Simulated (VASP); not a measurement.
# Gap, carriers and strain in KI (Pm-3m), part 5 of 6

The runs below take KI at its given cell and follow the band edges through several levels. The start is a computed cell from the Materials Project.

VASP 6.6.1, plane waves and PAW; the level of theory is named at each step.

So far, least gap on mesh and path (eV): step 3 (bands on a dense mesh, LDA) 3.00; step 5 (bands with spin-orbit coupling, LDA, spin-orbit coupling) 2.93; step 8 (bands on the mesh of the strain series, LDA) 3.00; step 10 (bands of the strained cell, strain hydrostatic -0.5 %, LDA) 3.03.

**12. Bands of the strained cell, strain hydrostatic 0.5 %**

Level of this step: LDA; plane waves and PAW (K_sv, I) (VASP).

The input, INCAR:

```
SYSTEM = KI
PREC = Accurate
ENCUT = 400
EDIFF = 1E-06
NELM = 100
ISMEAR = 0
SIGMA = 0.02
LREAL = .FALSE.
ALGO = Normal
GGA = CA
NBANDS = 20
LORBIT = 11
LWAVE = .FALSE.
LCHARG = .FALSE.
KPAR = 4
ISIF = 2
```

The input, POSCAR:

```
KI
1.0
    4.3126529850      0.0000000000      0.0000000000
    0.0000000000      4.3126529850      0.0000000000
    0.0000000000      0.0000000000      4.3126529850
K I
1 1
Direct
    0.0000000000      0.0000000000      0.0000000000
    0.5000000000      0.5000000000      0.5000000000
```

The input, KPOINTS:

```
Automatic mesh
0
Gamma
6 6 6
0 0 0
```

The input, KPOINTS_OPT:

```
Line mode
16
Line-mode
Reciprocal
  0.00000000   0.00000000   0.00000000 GAMMA
  0.00000000   0.50000000   0.00000000 X

  0.00000000   0.50000000   0.00000000 X
  0.50000000   0.50000000   0.00000000 M

  0.50000000   0.50000000   0.00000000 M
  0.00000000   0.00000000   0.00000000 GAMMA

  0.00000000   0.00000000   0.00000000 GAMMA
  0.50000000   0.50000000   0.50000000 R

  0.50000000   0.50000000   0.50000000 R
  0.00000000   0.50000000   0.00000000 X

  0.50000000   0.50000000   0.00000000 M
  0.50000000   0.50000000   0.50000000 R
```

The projector-augmented-wave data sets are K_sv and I (LDA family, release 64).

On the command line:

```sh
mpirun -np 4 vasp_std
```

The program printed:

```text
[... set-up lines as in an earlier step ...]
 entering main loop
       N       E                     dE             d eps       ncg     rms          rms(c)
DAV:   1     0.793702029556E+02    0.79370E+02   -0.53703E+03   800   0.560E+02
DAV:   2    -0.172491154975E+01   -0.81095E+02   -0.76518E+02  1024   0.170E+02
DAV:   3    -0.599007077118E+01   -0.42652E+01   -0.42416E+01  1068   0.313E+01
DAV:   4    -0.615933438480E+01   -0.16926E+00   -0.16916E+00  1184   0.600E+00
[...]
DAV:  10    -0.603760623779E+01    0.27140E-04   -0.90778E-05   984   0.542E-02    0.211E-02
DAV:  11    -0.603760803677E+01   -0.17990E-05   -0.89098E-06   932   0.133E-02    0.130E-02
DAV:  12    -0.603760830625E+01   -0.26949E-06   -0.12852E-06   988   0.506E-03
   1 F= -.60376083E+01 E0= -.60376083E+01  d E =-.291459E-11
 Start KPOINTS_OPT (optional k-point list driver)
k-point batch [1-20\96]
       N       E                     dE             ncg
DAV:   1    -0.127301007795E+04   -0.48873E+04      800
DAV:   2    -0.294188132914E+04   -0.16689E+04      980
DAV:   3    -0.302839692493E+04   -0.86516E+02     1048
DAV:   4    -0.303193599971E+04   -0.35391E+01     1136
DAV:   5    -0.303198331632E+04   -0.47317E-01     1032
DAV:   6    -0.303198424769E+04   -0.93137E-03     1156
DAV:   7    -0.303198425652E+04   -0.88305E-05     1040
DAV:   8    -0.303198425669E+04   -0.16459E-06      720
[...]
k-point batch [81-96\96]
       N       E                     dE             ncg
DAV:   1     0.189087954838E+03   -0.87614E+04      640
DAV:   2    -0.102209024829E+04   -0.12112E+04      848
DAV:   3    -0.108269094689E+04   -0.60601E+02      884
DAV:   4    -0.108495722973E+04   -0.22663E+01      928
DAV:   5    -0.108497494705E+04   -0.17717E-01      876
DAV:   6    -0.108497540442E+04   -0.45737E-03      940
DAV:   7    -0.108497540694E+04   -0.25214E-05      880
DAV:   8    -0.108497540699E+04   -0.48020E-07      652
```

Run time: 9 s. Hardware: 4 MPI ranks of Intel Xeon Platinum 8488C (Sapphire Rapids), shared host; peak memory 0.61 GiB.

Parts of OUTCAR (step 12):

```text
  Total       -0.9176977     -0.9176977     -0.9176977      0.0000000      0.0000000     -0.0000000
  in kB      -18.3305997    -18.3305997    -18.3305997      0.0000000      0.0000000     -0.0000000
  external PRESSURE =     -18.3305997 kB  Pullay stress =       0.0000000 kB

  FREE ENERGIE OF THE ION-ELECTRON SYSTEM (eV)
  ---------------------------------------------------
  free  energy   TOTEN  =        -6.0376083063 eV

  energy  without entropy=       -6.0376083062  energy(sigma->0) =       -6.03760831

[... 3 parts as in an earlier step ...]

[... 1 further part left out ...]
[key lines of the parts left out:]
E-fermi :   0.6637
```

The run ends at a pressure of -1.83 GPa.

**13. Strained cell, atoms relaxed, strain along x -0.5 %**

Changes to INCAR since step 12:

```diff
@@ -10,3 +10,3 @@
 GGA = CA
-NBANDS = 20
+NBANDS = 14
 LORBIT = 11
@@ -15,2 +15,5 @@
 KPAR = 4
+IBRION = 2
+NSW = 30
 ISIF = 2
+EDIFFG = -0.003
```

The input, POSCAR:

```
KI
1.0
    4.2697410150      0.0000000000      0.0000000000
    0.0000000000      4.2911970000      0.0000000000
    0.0000000000      0.0000000000      4.2911970000
K I
1 1
Direct
    0.0000000000      0.0000000000      0.0000000000
    0.5000000000      0.5000000000      0.5000000000
```

KPOINTS is that of step 12.

On the command line:

```sh
mpirun -np 4 vasp_std
```

The program printed:

```text
[... set-up lines as in an earlier step ...]
 entering main loop
       N       E                     dE             d eps       ncg     rms          rms(c)
DAV:   1     0.795824562433E+02    0.79582E+02   -0.57909E+03  1120   0.811E+02
DAV:   2    -0.143638063146E+01   -0.81019E+02   -0.76272E+02  1448   0.220E+02
DAV:   3    -0.598585078587E+01   -0.45495E+01   -0.45314E+01  1592   0.435E+01
DAV:   4    -0.617197809992E+01   -0.18613E+00   -0.18607E+00  1734   0.864E+00
[...]
DAV:  10    -0.605445800455E+01   -0.24984E-05   -0.11404E-04  1532   0.737E-02    0.410E-02
DAV:  11    -0.605445357041E+01    0.44341E-05   -0.13603E-05  1506   0.202E-02    0.109E-02
DAV:  12    -0.605445368960E+01   -0.11919E-06   -0.84977E-07  1082   0.542E-03
   1 F= -.60544537E+01 E0= -.60544537E+01  d E =-.605445E+01
[...]
reached required accuracy - stopping structural energy minimisation
```

It took 4.4 s on 4 MPI ranks; peak memory 0.59 GiB; 15 s of CPU time.

From OUTCAR (step 13):

```text
  Total       -0.7522013     -0.8246568     -0.8246568     -0.0000000      0.0000000      0.0000000
  in kB      -15.3280260    -16.8044920    -16.8044920     -0.0000000      0.0000000      0.0000000
  external PRESSURE =     -16.3123366 kB  Pullay stress =       0.0000000 kB

 POSITION                                       TOTAL-FORCE (eV/Angst)
 -----------------------------------------------------------------------------------
      0.00000      0.00000      0.00000         0.000000      0.000000      0.000000
      2.13487      2.14560      2.14560         0.000000      0.000000      0.000000
 -----------------------------------------------------------------------------------
    total drift:                               -0.000000      0.000000      0.000000

  FREE ENERGIE OF THE ION-ELECTRON SYSTEM (eV)
  ---------------------------------------------------
  free  energy   TOTEN  =        -6.0544536896 eV

  energy  without entropy=       -6.0544536896  energy(sigma->0) =       -6.05445369

[... 1 part as in an earlier step ...]

[... 3 further parts left out ...]
[key lines of the parts left out:]
E-fermi :   0.8149
```

The run keeps the 16 symmetry operations of its start, so it cannot find a distortion of lower symmetry.

The forces vanish from the start, and no atom moves.

**14. Bands of the strained cell, strain along x -0.5 %**

Changes to INCAR since step 13:

```diff
@@ -10,3 +10,3 @@
 GGA = CA
-NBANDS = 14
+NBANDS = 20
 LORBIT = 11
@@ -15,5 +15,2 @@
 KPAR = 4
-IBRION = 2
-NSW = 30
 ISIF = 2
-EDIFFG = -0.003
```

POSCAR is that of step 13.

KPOINTS is that of step 13.

The input, KPOINTS_OPT:

```
Line mode
16
Line-mode
Reciprocal
  0.00000000   0.00000000   0.00000000 GAMMA
  0.00000000   0.00000000   0.50000000 X

  0.00000000   0.00000000   0.50000000 X
  0.00000000   0.50000000   0.50000000 M

  0.00000000   0.50000000   0.50000000 M
  0.00000000   0.00000000   0.00000000 GAMMA

  0.00000000   0.00000000   0.00000000 GAMMA
  0.50000000   0.00000000   0.00000000 Z

  0.50000000   0.00000000   0.00000000 Z
  0.50000000   0.00000000   0.50000000 R

  0.50000000   0.00000000   0.50000000 R
  0.50000000   0.50000000   0.50000000 A

  0.50000000   0.50000000   0.50000000 A
  0.50000000   0.00000000   0.00000000 Z

  0.00000000   0.00000000   0.50000000 X
  0.50000000   0.00000000   0.50000000 R

  0.00000000   0.50000000   0.50000000 M
  0.50000000   0.50000000   0.50000000 A
```

On the command line:

```sh
mpirun -np 4 vasp_std
```

The program printed:

```text
[... set-up lines as in an earlier step ...]
 entering main loop
       N       E                     dE             d eps       ncg     rms          rms(c)
DAV:   1     0.800946186507E+02    0.80095E+02   -0.54336E+03  1600   0.564E+02
DAV:   2    -0.165619151979E+01   -0.81751E+02   -0.76636E+02  2088   0.172E+02
DAV:   3    -0.598294277669E+01   -0.43268E+01   -0.43020E+01  2132   0.316E+01
DAV:   4    -0.617195828422E+01   -0.18902E+00   -0.18888E+00  2352   0.619E+00
[...]
DAV:  10    -0.605445181835E+01    0.29324E-04   -0.87126E-05  1920   0.538E-02    0.207E-02
DAV:  11    -0.605445355851E+01   -0.17402E-05   -0.93519E-06  1872   0.140E-02    0.139E-02
DAV:  12    -0.605445398881E+01   -0.43030E-06   -0.17642E-06  1908   0.535E-03
   1 F= -.60544540E+01 E0= -.60544540E+01  d E =-.786697E-21
 Start KPOINTS_OPT (optional k-point list driver)
k-point batch [1-40\144]
       N       E                     dE             ncg
DAV:   1    -0.254212805786E+04   -0.13503E+05     1600
DAV:   2    -0.584436567837E+04   -0.33022E+04     2012
DAV:   3    -0.601560414552E+04   -0.17124E+03     2156
DAV:   4    -0.602357263042E+04   -0.79685E+01     2332
DAV:   5    -0.602366285703E+04   -0.90227E-01     2092
DAV:   6    -0.602366507176E+04   -0.22147E-02     2336
DAV:   7    -0.602366508982E+04   -0.18062E-04     2128
DAV:   8    -0.602366509016E+04   -0.34422E-06     1428
[...]
k-point batch [121-144\144]
       N       E                     dE             ncg
DAV:   1     0.418699752317E+04   -0.12600E+05      960
DAV:   2     0.229140529645E+04   -0.18956E+04     1284
DAV:   3     0.219453258761E+04   -0.96873E+02     1268
DAV:   4     0.219047804407E+04   -0.40545E+01     1404
DAV:   5     0.219044160357E+04   -0.36440E-01     1296
DAV:   6     0.219044036821E+04   -0.12354E-02     1432
DAV:   7     0.219044036036E+04   -0.78498E-05     1280
DAV:   8     0.219044036020E+04   -0.16359E-06      960
```

The job ended after 13 s (4 MPI ranks; peak memory 0.69 GiB; 52 s of CPU time).

OUTCAR, selected parts (step 14):

```text
  Total       -0.7573643     -0.8298184     -0.8298184     -0.0000000      0.0000000      0.0000000
  in kB      -15.4332349    -16.9096734    -16.9096734     -0.0000000      0.0000000      0.0000000
  external PRESSURE =     -16.4175272 kB  Pullay stress =       0.0000000 kB

  FREE ENERGIE OF THE ION-ELECTRON SYSTEM (eV)
  ---------------------------------------------------
  free  energy   TOTEN  =        -6.0544539888 eV

  energy  without entropy=       -6.0544539888  energy(sigma->0) =       -6.05445399

[... 2 parts as in an earlier step ...]

[... 2 further parts left out ...]
[key lines of the parts left out:]
E-fermi :   0.8526
```

The electronic bands at the labelled points (eV, zero at the valence-band top; v1 is the highest filled band, c1 the lowest empty one):

```tsv
point	v3	v2	v1	c1	c2	c3	c4
Γ	-0.40	-0.40	-0.37	2.99	4.51	4.53	8.21
0.53 of the way	-1.69	-0.37	-0.33	4.17	5.02	5.99	8.08
X	-2.40	-0.33	-0.30	5.21	5.89	6.77	6.91
0.47 of the way	-2.14	-1.08	-0.17	4.81	5.54	6.94	7.24
M	-1.78	-1.78	0.00	3.62	5.49	6.64	6.64
0.47 of the way	-1.59	-1.29	-0.23	4.83	5.22	6.66	7.22
Γ	-0.40	-0.40	-0.37	2.99	4.51	4.53	8.21
0.47 of the way	-1.48	-0.37	-0.37	3.97	4.90	5.76	8.09
Z	-2.40	-0.33	-0.33	5.21	5.90	6.79	6.91
0.47 of the way	-2.15	-1.07	-0.20	4.82	5.51	6.93	7.21
R	-1.79	-1.77	-0.03	3.63	5.46	6.59	6.60
0.47 of the way	-1.76	-1.75	-0.92	4.25	5.95	5.95	7.02
A	-1.74	-1.72	-1.72	5.39	5.39	5.40	8.66
0.47 of the way	-1.91	-1.19	-1.10	4.89	5.48	6.29	7.14
Z	-2.40	-0.33	-0.33	5.21	5.90	6.79	6.91
jump to X	-2.40	-0.33	-0.30	5.21	5.89	6.77	6.91
0.47 of the way	-2.14	-1.07	-0.20	4.84	5.51	6.91	7.20
R	-1.79	-1.77	-0.03	3.63	5.46	6.59	6.60
jump to M	-1.78	-1.78	0.00	3.62	5.49	6.64	6.64
0.47 of the way	-1.75	-1.75	-0.91	4.24	5.96	5.96	7.07
A	-1.74	-1.72	-1.72	5.39	5.39	5.40	8.66
```

Of the projections kept (K, I), the largest for each band there; the rest of the weight can lie on other orbitals:

```tsv
point	v3	v2	v1	c1	c2	c3	c4
Γ	I 0.98	I 0.98	I 0.98	I 0.60	K 0.76	K 0.76	K 0.91
X	I 0.96	I 0.99	I 0.99	I 0.58	K 1.00	I 0.61	I 1.00
M	I 0.95	I 0.95	I 1.00	K 0.73	K 0.63	K 0.82	K 0.82
Γ	I 0.98	I 0.98	I 0.98	I 0.60	K 0.76	K 0.76	K 0.91
Z	I 0.96	I 0.99	I 0.99	I 0.58	K 1.00	I 0.61	I 1.00
R	I 0.95	I 0.95	I 1.00	K 0.73	K 0.64	K 0.82	K 0.82
```

For the least gap on mesh and path, step 8 gave 3.00 eV; this run, with strain along x -0.5 %, gives 2.99 eV.

**15. Strained cell, atoms relaxed, strain along x 0.5 %**

Changes to INCAR since step 14:

```diff
@@ -10,3 +10,3 @@
 GGA = CA
-NBANDS = 20
+NBANDS = 14
 LORBIT = 11
@@ -15,2 +15,5 @@
 KPAR = 4
+IBRION = 2
+NSW = 30
 ISIF = 2
+EDIFFG = -0.003
```

Changes to POSCAR since step 14:

```diff
@@ -2,3 +2,3 @@
 1.0
-    4.2697410150      0.0000000000      0.0000000000
+    4.3126529850      0.0000000000      0.0000000000
     0.0000000000      4.2911970000      0.0000000000
```

KPOINTS is that of step 14.

On the command line:

```sh
mpirun -np 4 vasp_std
```

The program printed:

```text
[... set-up lines as in an earlier step ...]
 entering main loop
       N       E                     dE             d eps       ncg     rms          rms(c)
DAV:   1     0.800577902233E+02    0.80058E+02   -0.57727E+03  1120   0.808E+02
DAV:   2    -0.134081804955E+01   -0.81399E+02   -0.76458E+02  1418   0.219E+02
DAV:   3    -0.597348509759E+01   -0.46327E+01   -0.46130E+01  1608   0.436E+01
DAV:   4    -0.616577977916E+01   -0.19229E+00   -0.19225E+00  1764   0.888E+00
[...]
DAV:  10    -0.604624922009E+01    0.35549E-04   -0.17079E-04  1494   0.936E-02    0.282E-02
DAV:  11    -0.604624762250E+01    0.15976E-05   -0.15070E-05  1456   0.210E-02    0.133E-02
DAV:  12    -0.604624780520E+01   -0.18271E-06   -0.79900E-07  1078   0.551E-03
   1 F= -.60462478E+01 E0= -.60462478E+01  d E =-.604625E+01
[...]
reached required accuracy - stopping structural energy minimisation
```

Run time: 4.2 s. Hardware: 4 MPI ranks; peak memory 0.59 GiB; 14 s of CPU time.

OUTCAR, selected parts (step 15):

```text
  Total       -0.9015412     -0.8304840     -0.8304840      0.0000000      0.0000000      0.0000000
  in kB      -18.1884094    -16.7548457    -16.7548457      0.0000000      0.0000000      0.0000000
  external PRESSURE =     -17.2327003 kB  Pullay stress =       0.0000000 kB

 POSITION                                       TOTAL-FORCE (eV/Angst)
 -----------------------------------------------------------------------------------
      0.00000      0.00000      0.00000         0.000000      0.000000      0.000000
      2.15633      2.14560      2.14560         0.000000      0.000000      0.000000
 -----------------------------------------------------------------------------------
    total drift:                               -0.000000      0.000000      0.000000

  FREE ENERGIE OF THE ION-ELECTRON SYSTEM (eV)
  ---------------------------------------------------
  free  energy   TOTEN  =        -6.0462478052 eV

  energy  without entropy=       -6.0462478052  energy(sigma->0) =       -6.04624781

[... 2 parts as in an earlier step ...]

[... 2 further parts left out ...]
[key lines of the parts left out:]
E-fermi :   0.8368
```

The forces vanish from the start, and no atom moves.

**16. Bands of the strained cell, strain along x 0.5 %**

Changes to INCAR since step 15:

```diff
@@ -10,3 +10,3 @@
 GGA = CA
-NBANDS = 14
+NBANDS = 20
 LORBIT = 11
@@ -15,5 +15,2 @@
 KPAR = 4
-IBRION = 2
-NSW = 30
 ISIF = 2
-EDIFFG = -0.003
```

POSCAR is that of step 15.

KPOINTS is that of step 15.

KPOINTS_OPT is that of step 14.

On the command line:

```sh
mpirun -np 4 vasp_std
```

The program printed:

```text
[... set-up lines as in an earlier step ...]
 entering main loop
       N       E                     dE             d eps       ncg     rms          rms(c)
DAV:   1     0.782834406184E+02    0.78283E+02   -0.53378E+03  1600   0.559E+02
DAV:   2    -0.191828537192E+01   -0.80202E+02   -0.75533E+02  2012   0.170E+02
DAV:   3    -0.599664404109E+01   -0.40784E+01   -0.40549E+01  2176   0.310E+01
DAV:   4    -0.616609527938E+01   -0.16945E+00   -0.16931E+00  2376   0.603E+00
[...]
DAV:  10    -0.604624577710E+01    0.29002E-04   -0.91609E-05  1928   0.544E-02    0.216E-02
DAV:  11    -0.604624755646E+01   -0.17794E-05   -0.93076E-06  1864   0.137E-02    0.130E-02
DAV:  12    -0.604624785132E+01   -0.29486E-06   -0.14555E-06  1916   0.533E-03
   1 F= -.60462479E+01 E0= -.60462479E+01  d E =-.132478E-12
 Start KPOINTS_OPT (optional k-point list driver)
k-point batch [1-40\144]
       N       E                     dE             ncg
DAV:   1    -0.263547886763E+04   -0.14291E+05     1600
DAV:   2    -0.588762160686E+04   -0.32521E+04     1988
DAV:   3    -0.605739391826E+04   -0.16977E+03     2248
DAV:   4    -0.606431507758E+04   -0.69212E+01     2288
DAV:   5    -0.606439148603E+04   -0.76408E-01     2140
DAV:   6    -0.606439319366E+04   -0.17076E-02     2276
DAV:   7    -0.606439320948E+04   -0.15815E-04     2172
DAV:   8    -0.606439320976E+04   -0.28817E-06     1416
[...]
k-point batch [121-144\144]
       N       E                     dE             ncg
DAV:   1     0.366086664260E+04   -0.12974E+05      960
DAV:   2     0.188939511628E+04   -0.17715E+04     1296
DAV:   3     0.180140608576E+04   -0.87989E+02     1292
DAV:   4     0.179769016983E+04   -0.37159E+01     1404
DAV:   5     0.179766228206E+04   -0.27888E-01     1344
DAV:   6     0.179766141562E+04   -0.86644E-03     1404
DAV:   7     0.179766140962E+04   -0.60056E-05     1268
DAV:   8     0.179766140950E+04   -0.11776E-06      960
```

Elapsed: 14 s, on 4 MPI ranks; peak memory 0.71 GiB; 52 s of CPU time.

From OUTCAR (step 16):

```text
  Total       -0.9095716     -0.8385915     -0.8385915     -0.0000000      0.0000000     -0.0000000
  in kB      -18.3504212    -16.9184139    -16.9184139     -0.0000000      0.0000000     -0.0000000
  external PRESSURE =     -17.3957496 kB  Pullay stress =       0.0000000 kB

  FREE ENERGIE OF THE ION-ELECTRON SYSTEM (eV)
  ---------------------------------------------------
  free  energy   TOTEN  =        -6.0462478513 eV

  energy  without entropy=       -6.0462478513  energy(sigma->0) =       -6.04624785

[... 3 parts as in an earlier step ...]

[... 1 further part left out ...]
[key lines of the parts left out:]
E-fermi :   0.7436
```

The run ends at a pressure of -1.74 GPa.

**17. Deformation of the gap**

This step: gap under strain, LDA; plane waves and PAW (VASP 6.6.1).

The slopes are differences of the gaps above.

Derived from the runs above.

Linear strain along the axis, or along all three, without spin-orbit coupling; gaps are the least on mesh and path; a direction without two finished runs is left out; the two slopes differ by curvature, or where strain splits an edge or moves it to another point. Gap under strain:

```tsv
strain	gap at -0.5 % (eV)	gap unstrained (eV)	gap at +0.5 % (eV)	slope under compression (eV per unit strain)	slope under tension (eV per unit strain)
hydrostatic	3.034	2.997	2.961	-7.4	-7.14
along x	2.991	2.997	2.976	1.14	-4.2
```

(Part 5 of 6 ends here.)

[Lines on the potential files, build, host, timing and source positions are cut from VASP's logs without a mark.]

[Logs are printed without paths, hosts, clocks, repeated set-up lines and the standing remarks that a program may print on its own settings, such as how far it seeks lower states.]

[Hosts, paths, dates, database ids (printed as entryN), source tags and the programs' standing remarks are cut or masked in the printed files.]

[In band tables of VASP the shares of atoms and orbitals are scaled to a sum of 1 inside the atoms' spheres.]

[Gaps and slopes under strain along one axis are those of the sampled path and mesh points; where strain splits equal valleys, another of them can be the edge.]
